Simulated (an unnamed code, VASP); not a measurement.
# Cross-check of BN (Qingsongite) between VASP and the unnamed code

Wanted: the spread between two codes on one cell, functional and k mesh. The cell is taken from a series of runs on this material, whose earlier steps may have relaxed, scaled, displaced or heated it; both programs get it as it stands.

Program: the unnamed code. Level of theory: plane waves, with VASP 6.6.1 beside it; PBEsol and r2SCAN. Results are calculated unless marked as measured.

## (1) Starting point

Symmetry: F-43m, No. 216, cubic system. Conventional cell: a = 3.606 Å, b = 3.606 Å, c = 3.606 Å, α = 90.00°, β = 90.00°, γ = 90.00°. Nearest to B lie 4 N at 1.56 Å. N has 4 B at 1.56 Å nearest. Farther neighbours and most contacts between anions are not listed.

## (2) VASP: dielectric response, PBEsol

The response to a field tests empty states and converges slowly with the mesh.

Lines of VASP's logs that name or quote its potential files are left out.

Input file INCAR:

```
SYSTEM = BN
PREC = Accurate
ENCUT = 520
EDIFF = 1E-08
NELM = 120
ISMEAR = 0
SIGMA = 0.01
LREAL = .FALSE.
ALGO = Normal
GGA = PS
NBANDS = 10
LORBIT = 11
LWAVE = .FALSE.
LCHARG = .FALSE.
ISIF = 2
LEPSILON = .TRUE.
LASPH = .TRUE.
GGA_COMPAT = .FALSE.
EFERMI = MIDGAP
KPAR = 2
```

Input file POSCAR:

```
BN
1.0
    0.0000000000      1.8028392959      1.8028392959
    1.8028392959      0.0000000000      1.8028392959
    1.8028392959      1.8028392959      0.0000000000
B N
1 1
Direct
    0.0000000000      0.0000000000      0.0000000000
    0.2500000000      0.2500000000      0.2500000000
```

Input file KPOINTS:

```
Automatic mesh
0
Gamma
11 11 11
0 0 0
```

Potentials, in the order of the species: B and N (PBE family, release 64).

Started as:

```bash
$ mpirun -np 2 vasp_std
```

Numbers of over 12 decimals in the logs are rounded to 6 here.

Log:

```text
[banner, memory and clock lines left out]
running    2 mpi-ranks, on    1 nodes
 distrk:  each k-point on    1 cores,    2 groups
 distr:  one band on    1 cores,    1 groups

 POSCAR found type information on POSCAR B N
 POSCAR found :  2 types and       2 ions
|                                                                             |
|               ----> ADVICE to this user running VASP <----                  |
|                                                                             |
|     You enforced a specific xc type in the INCAR file but a different       |
|     [... a line on the potential file left out ...]
|     I HOPE YOU KNOW WHAT YOU ARE DOING!                                     |
|                                                                             |

 LDA part: xc-table for (Slater+PW92), standard interpolation
 POSCAR, INCAR and KPOINTS ok, starting setup
 FFT: planning ... GRIDC
 FFT: planning ... GRID_SOFT
 FFT: planning ... GRID
 WAVECAR not read
 entering main loop
       N       E                     dE             d eps       ncg     rms          rms(c)
DAV:   1     0.818876931021E+01    0.81888E+01   -0.51027E+03  1144   0.801E+02
DAV:   2    -0.188271902306E+02   -0.27016E+02   -0.25956E+02  1376   0.167E+02
DAV:   3    -0.193033649399E+02   -0.47617E+00   -0.47535E+00  1310   0.196E+01
DAV:   4    -0.193040407668E+02   -0.67583E-03   -0.67582E-03  1226   0.768E-01
DAV:   5    -0.193040413554E+02   -0.58864E-06   -0.58862E-06  1274   0.241E-02    0.660E+00
DAV:   6    -0.184537596572E+02    0.85028E+00   -0.27541E+00  1200   0.103E+01    0.329E+00
DAV:   7    -0.183675053809E+02    0.86254E-01   -0.10209E-01  1212   0.271E+00    0.188E+00
DAV:   8    -0.183468015275E+02    0.20704E-01   -0.35299E-02  1256   0.137E+00    0.183E-01
DAV:   9    -0.183468058916E+02   -0.43640E-05   -0.78045E-04  1206   0.256E-01    0.772E-02
DAV:  10    -0.183468232855E+02   -0.17394E-04   -0.60946E-05  1268   0.730E-02    0.129E-02
DAV:  11    -0.183468250574E+02   -0.17719E-05   -0.48375E-06  1248   0.171E-02    0.812E-03
DAV:  12    -0.183468250445E+02    0.12923E-07   -0.12268E-06  1246   0.780E-03    0.334E-04
DAV:  13    -0.183468250411E+02    0.33758E-08   -0.14063E-08  1004   0.128E-03
   1 F= -.18346825E+02 E0= -.18346825E+02  d E =0.000000E+00
 Linear response reoptimize wavefunctions to high precision
DAV:   1    -0.183468250483E+02   -0.71717E-08   -0.91680E-10   844   0.257E-04
DAV:   2    -0.183468250483E+02   -0.20464E-11   -0.31788E-11   630   0.738E-05
 Linear response G [H, r] |phi>, progress :
  Direction:   1
       N       E                     dE             d eps       ncg     rms
RMM:   1    -0.376911118659E+02   -0.37691E+02   -0.30591E+01  2615   0.520E+01
RMM:   2    -0.321697569858E+02    0.55214E+01   -0.10299E+00  1787   0.101E+01
RMM:   3    -0.321811590112E+02   -0.11402E-01    0.80399E-04  1882   0.432E-01
RMM:   4    -0.321815183419E+02   -0.35933E-03    0.19510E-04  1992   0.311E-02
RMM:   5    -0.321815378817E+02   -0.19540E-04    0.14142E-05  1928   0.297E-03
RMM:   6    -0.321815392956E+02   -0.14139E-05    0.13304E-07  1705   0.992E-04
RMM:   7    -0.321815395073E+02   -0.21172E-06   -0.19610E-06  1413   0.838E-04
RMM:   8    -0.321815394972E+02    0.10135E-07   -0.18281E-06  1400   0.831E-04
RMM:   9    -0.321815395312E+02   -0.34067E-07   -0.21608E-06  1330   0.831E-04
RMM:  10    -0.321815395322E+02   -0.91067E-09   -0.21887E-06  1184   0.831E-04
 Linear response G [H, r] |phi>, progress :
  Direction:   2
       N       E                     dE             d eps       ncg     rms
RMM:   1    -0.350167199487E+02   -0.35017E+02   -0.22432E+01  2625   0.495E+01
RMM:   2    -0.327203741664E+02    0.22963E+01   -0.65800E-01  1788   0.876E+00
RMM:   3    -0.327313789610E+02   -0.11005E-01    0.16146E-03  1897   0.369E-01
RMM:   4    -0.327317399372E+02   -0.36098E-03    0.19594E-04  2003   0.269E-02
RMM:   5    -0.327317591783E+02   -0.19241E-04    0.14552E-05  1931   0.284E-03
RMM:   6    -0.327317606284E+02   -0.14501E-05    0.16614E-07  1710   0.109E-03
RMM:   7    -0.327317607735E+02   -0.14507E-06   -0.15382E-06  1440   0.954E-04
RMM:   8    -0.327317607688E+02    0.47109E-08   -0.15844E-06  1430   0.946E-04
RMM:   9    -0.327317608063E+02   -0.37495E-07   -0.18675E-06  1414   0.946E-04
RMM:  10    -0.327317607464E+02    0.59831E-07   -0.13257E-06  1266   0.946E-04
 Linear response G [H, r] |phi>, progress :
  Direction:   3
       N       E                     dE             d eps       ncg     rms
RMM:   1    -0.255655064558E+02   -0.25566E+02    0.73156E+01  2435   0.523E+01
RMM:   2    -0.237451854483E+02    0.18203E+01   -0.10664E+00  1786   0.956E+00
RMM:   3    -0.237508714241E+02   -0.56860E-02   -0.38893E-03  1883   0.465E-01
RMM:   4    -0.237509237009E+02   -0.52277E-04   -0.18145E-05  2004   0.357E-02
RMM:   5    -0.237509242049E+02   -0.50409E-06   -0.62490E-07  1901   0.366E-03
RMM:   6    -0.237509242585E+02   -0.53547E-07   -0.92578E-07  1665   0.123E-03
RMM:   7    -0.237509242626E+02   -0.41069E-08   -0.10103E-06  1379   0.103E-03
RMM:   8    -0.237509242539E+02    0.86531E-08   -0.96938E-07  1263   0.101E-03
RMM:   9    -0.237509242542E+02   -0.23019E-09   -0.99914E-07  1217   0.101E-03
RMM:  10    -0.237509242585E+02   -0.43063E-08   -0.11179E-06  1041   0.101E-03
 Linear response to external field (no local field effect), progress :
  Direction:   1
       N       E                     dE             d eps       ncg     rms          rms(c)
RMM:   1    -0.143689659885E+00   -0.14369E+00   -0.45083E-01  2496   0.208E+00
RMM:   2    -0.144364427508E+00   -0.67477E-03   -0.43034E-04  1801   0.189E-01
RMM:   3    -0.144365831411E+00   -0.14039E-05   -0.75199E-07  1840   0.701E-03
RMM:   4    -0.144365835162E+00   -0.37507E-08   -0.18762E-09  1749   0.383E-04
 change of polarisation eV/A/(eV/A) component  1 :     0.289     0.123     0.032
 dielectric tensor                  component  1 :     5.458     1.897     0.496
 Linear response to external field (no local field effect), progress :
  Direction:   2
       N       E                     dE             d eps       ncg     rms          rms(c)
RMM:   1    -0.143294579443E+00   -0.14329E+00   -0.44493E-01  2498   0.205E+00
RMM:   2    -0.143862547202E+00   -0.56797E-03   -0.40366E-04  1814   0.182E-01
RMM:   3    -0.143863776197E+00   -0.12290E-05   -0.67844E-07  1845   0.650E-03
RMM:   4    -0.143863779291E+00   -0.30941E-08   -0.38082E-09  1734   0.354E-04
 change of polarisation eV/A/(eV/A) component  2 :     0.123     0.288    -0.041
 dielectric tensor                  component  2 :     1.897     5.443    -0.629
 Linear response to external field (no local field effect), progress :
  Direction:   3
       N       E                     dE             d eps       ncg     rms          rms(c)
RMM:   1    -0.764421195134E-01   -0.76442E-01   -0.21089E-01  2467   0.166E+00
RMM:   2    -0.769361922174E-01   -0.49407E-03   -0.29653E-04  1811   0.163E-01
RMM:   3    -0.769373539220E-01   -0.11617E-05   -0.57329E-07  1819   0.618E-03
RMM:   4    -0.769373558212E-01   -0.18992E-08   -0.34426E-09  1747   0.359E-04
 change of polarisation eV/A/(eV/A) component  3 :     0.032    -0.041     0.154
 dielectric tensor                  component  3 :     0.496    -0.629     3.376
 Linear response to external field, progress :
  Direction:   1
       N       E                     dE             d eps       ncg     rms          rms(c)
RMM:   1    -0.121141106433E+00   -0.12114E+00   -0.36887E-01  9617   0.193E+00
RMM:   2    -0.121721062728E+00   -0.57996E-03   -0.37664E-04  6988   0.178E-01    0.588E-01
RMM:   3    -0.120139092512E+00    0.15820E-02   -0.98417E-04  7054   0.237E-01    0.349E-01
RMM:   4    -0.125231997816E+00   -0.50929E-02   -0.13887E-03  7064   0.288E-01    0.416E-02
RMM:   5    -0.125906537478E+00   -0.67454E-03   -0.18182E-05  7148   0.358E-02    0.398E-03
RMM:   6    -0.125923984937E+00   -0.17447E-04   -0.64607E-08  7317   0.249E-03    0.219E-03
RMM:   7    -0.125936651164E+00   -0.12666E-04   -0.34580E-08  7220   0.190E-03    0.122E-04
RMM:   8    -0.125937211401E+00   -0.56024E-06   -0.31650E-10  5642   0.789E-05    0.341E-05
RMM:   9    -0.125937217647E+00   -0.62460E-08   -0.20013E-10  5062   0.749E-05    0.405E-06
 change of polarisation eV/A/(eV/A) component  1 :     0.235     0.044     0.029
 dielectric tensor                  component  1 :     4.631     0.680     0.447
 Linear response to external field, progress :
  Direction:   2
       N       E                     dE             d eps       ncg     rms          rms(c)
RMM:   1    -0.121141110009E+00   -0.12114E+00   -0.36887E-01  9614   0.193E+00
RMM:   2    -0.121721057688E+00   -0.57995E-03   -0.37532E-04  6988   0.178E-01    0.588E-01
RMM:   3    -0.120139065975E+00    0.15820E-02   -0.98422E-04  7053   0.237E-01    0.349E-01
RMM:   4    -0.125231874865E+00   -0.50928E-02   -0.13887E-03  7065   0.288E-01    0.416E-02
RMM:   5    -0.125906438593E+00   -0.67456E-03   -0.18180E-05  7148   0.358E-02    0.398E-03
RMM:   6    -0.125923882685E+00   -0.17444E-04   -0.66390E-08  7318   0.249E-03    0.219E-03
RMM:   7    -0.125936542322E+00   -0.12660E-04   -0.35983E-08  7221   0.190E-03    0.121E-04
RMM:   8    -0.125937097986E+00   -0.55566E-06   -0.95392E-10  5605   0.797E-05    0.348E-05
RMM:   9    -0.125937111206E+00   -0.13220E-07   -0.85947E-10  5081   0.772E-05    0.514E-06
 change of polarisation eV/A/(eV/A) component  2 :     0.034     0.235     0.027
 dielectric tensor                  component  2 :     0.529     4.631     0.411
 Linear response to external field, progress :
  Direction:   3
       N       E                     dE             d eps       ncg     rms          rms(c)
RMM:   1    -0.121141110502E+00   -0.12114E+00   -0.36887E-01  9614   0.193E+00
RMM:   2    -0.121721067336E+00   -0.57996E-03   -0.37725E-04  6988   0.178E-01    0.588E-01
RMM:   3    -0.120139081553E+00    0.15820E-02   -0.98443E-04  7053   0.237E-01    0.349E-01
RMM:   4    -0.125231897484E+00   -0.50928E-02   -0.13891E-03  7065   0.288E-01    0.416E-02
RMM:   5    -0.125906439785E+00   -0.67454E-03   -0.18185E-05  7149   0.358E-02    0.398E-03
RMM:   6    -0.125923899597E+00   -0.17460E-04   -0.65418E-08  7316   0.249E-03    0.219E-03
RMM:   7    -0.125936556136E+00   -0.12657E-04   -0.34828E-08  7224   0.190E-03    0.121E-04
RMM:   8    -0.125937111670E+00   -0.55553E-06   -0.31180E-10  5600   0.787E-05    0.348E-05
RMM:   9    -0.125937124576E+00   -0.12906E-07   -0.22408E-10  5074   0.763E-05    0.518E-06
 change of polarisation eV/A/(eV/A) component  3 :     0.028     0.045     0.235
 dielectric tensor                  component  3 :     0.433     0.695     4.631
 Born effective charges drift removed
```

From OUTCAR (step 2):

```text
ion  position               nearest neighbor table
   1  0.000  0.000  0.000-   2 1.56   2 1.56   2 1.56   2 1.56
   2  0.250  0.250  0.250-   1 1.56   1 1.56   1 1.56   1 1.56

  LATTYP: Found a face centered cubic cell.
 ALAT       =     3.6056785918

 Subroutine GETGRP returns: Found 24 space group operations
 (whereof 24 operations were pure point group operations)

The static configuration has the point symmetry T_d .

 Found     56 irreducible k-points:

   k-points           NKPTS =     56   k-points in BZ     NKDIM =     56   number of bands    NBANDS=     10

   dimension x,y,z NGX =    20 NGY =   20 NGZ =   20
   dimension x,y,z NGXF=    40 NGYF=   40 NGZF=   40

   ENCUT  =  520.0 eV  38.22 Ry    6.18 a.u.   4.74  4.74  4.74*2*pi/ulx,y,z

   NELECT =       8.0000    total number of electrons

 k-points in reciprocal lattice and weights: Automatic mesh
   0.00000000  0.00000000  0.00000000       0.001
   0.09090909  0.00000000  0.00000000       0.006
   0.18181818  0.00000000  0.00000000       0.006
   0.27272727  0.00000000  0.00000000       0.006
   0.36363636  0.00000000  0.00000000       0.006
   0.45454545  0.00000000  0.00000000       0.006
   0.09090909  0.09090909  0.00000000       0.005
   0.18181818  0.09090909  0.00000000       0.018
   0.27272727  0.09090909  0.00000000       0.018
[...]
-0.36363636  0.45454545  0.18181818       0.018
  -0.27272727  0.45454545  0.18181818       0.018

 average (electrostatic) potential at core
       1 -24.3861       2 -60.3079

  Total        0.0456123      0.0456123      0.0456123     -0.0000000     -0.0000000      0.0000000
  in kB        6.2357851      6.2357851      6.2357851     -0.0000000     -0.0000000      0.0000000
  external PRESSURE =       6.2357851 kB  Pullay stress =       0.0000000 kB

  energy-cutoff  :      520.00
  volume of cell :       11.72
      direct lattice vectors                 reciprocal lattice vectors
     0.000000000  1.802839296  1.802839296    -0.277340305  0.277340305  0.277340305
     1.802839296  0.000000000  1.802839296     0.277340305 -0.277340305  0.277340305
     1.802839296  1.802839296  0.000000000     0.277340305  0.277340305 -0.277340305

 POSITION                                       TOTAL-FORCE (eV/Angst)
 -----------------------------------------------------------------------------------
      0.00000      0.00000      0.00000         0.000000      0.000000      0.000000
      0.90142      0.90142      0.90142        -0.000000     -0.000000     -0.000000
 -----------------------------------------------------------------------------------
    total drift:                                0.000000      0.000000      0.000000

 MACROSCOPIC STATIC DIELECTRIC TENSOR (including local field effects in DFT)
 ------------------------------------------------------
           4.631046     0.000000     0.000000
           0.000000     4.631046     0.000000
           0.000000     0.000000     4.631046
 ------------------------------------------------------

 PIEZOELECTRIC TENSOR (including local field effects)  for field in x, y, z        (C/m^2)
          XX          YY          ZZ          XY          YZ          ZX
  --------------------------------------------------------------------------------
  x     0.00000     0.00000    -0.00000     0.00000    -1.02972     0.00000
  y    -0.00000     0.00000     0.00000     0.00000     0.00000    -1.02972
  z    -0.00000    -0.00000     0.00000    -1.02972     0.00000     0.00000

 BORN EFFECTIVE CHARGES (including local field effects) (in |e|, cummulative output)
 ---------------------------------------------------------------------------------
 ion    1
    1     1.89892     0.00000    -0.00000
    2    -0.00000     1.89892    -0.00000
    3     0.00000     0.00000     1.89892
 ion    2
    1    -1.89892    -0.00000     0.00000
    2     0.00000    -1.89892     0.00000
    3    -0.00000    -0.00000    -1.89892
```

(Part 1 of 2 ends here.)

[Lines on the potential files, build, host, timing and source positions are cut from VASP's logs without a mark.]

[Logs are printed without paths, hosts, clocks, repeated set-up lines and the standing remarks that a program may print on its own settings, such as how far it seeks lower states.]

[Hosts, paths, dates, database ids (printed as entryN), source tags and the programs' standing remarks are cut or masked in the printed files.]

[VASP runs that did not converge can be left out without a line of their own.]
